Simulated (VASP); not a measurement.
Write the native input for VASP 6.6.1 that does the following.

- Task: single point
- Functional: PBE
- Potentials or basis: VASP PAW PBE potentials, release 64 (Si)
- Cutoff: 520 eV
- k mesh: 10 × 10 × 10
- Occupations: fermi-dirac, width 0.05 eV
- Spin: no spin polarisation
- Dipole correction: no
- Further INCAR settings: ALGO = Normal; EDIFF = 1e-06; NBANDS = 11; ISYM = 0

The structure of Si lies in POSCAR:

```
Si
1.0
    0.0000000000      2.7135600000      2.7135600000
    2.7135600000      0.0000000000      2.7135600000
    2.7135600000      2.7135600000      0.0000000000
Si
2
Direct
    0.7200000000      0.7200000000      0.7200000000
    0.5300000000      0.5300000000      0.5300000000
```

These files were run (other wordings do the same):

INCAR

```
PREC = Accurate ; ENCUT = 520
EDIFF = 1E-6 ; ISMEAR = -1
SIGMA = 0.05 ; LREAL = F
LASPH = T ; NELM = 100
ALGO = Normal ; ISIF = 2
LWAVE = F ; LCHARG = F
GGA = PE ; NBANDS = 11
ISYM = 0
```

KPOINTS

```
regular mesh
0
Gamma
  10 10 10
```

Potentials or basis: VASP PAW PBE potentials, release 64 (Si).

The run is started by

```console
$ cat potpaw_PBE.64/Si/POTCAR > POTCAR
$ mpirun -np 1 vasp_std > vasp.out
```

Results of the run:

```json
{
  "Pressure": "25.8 GPa",
  "Largest force": "16.561 eV/Å",
  "Band gap on the k mesh": "zero (bands 4 and 5 overlap by 1.58 eV)"
}
```

Caveat: the cell stands under pressure; forces of over 1 eV/Å act on the atoms, so gaps and moduli don't describe the material at rest.

Run time: 4.2 min on 1 thread of Intel Xeon 8259CL (shared host), peak memory 0.3 GiB.
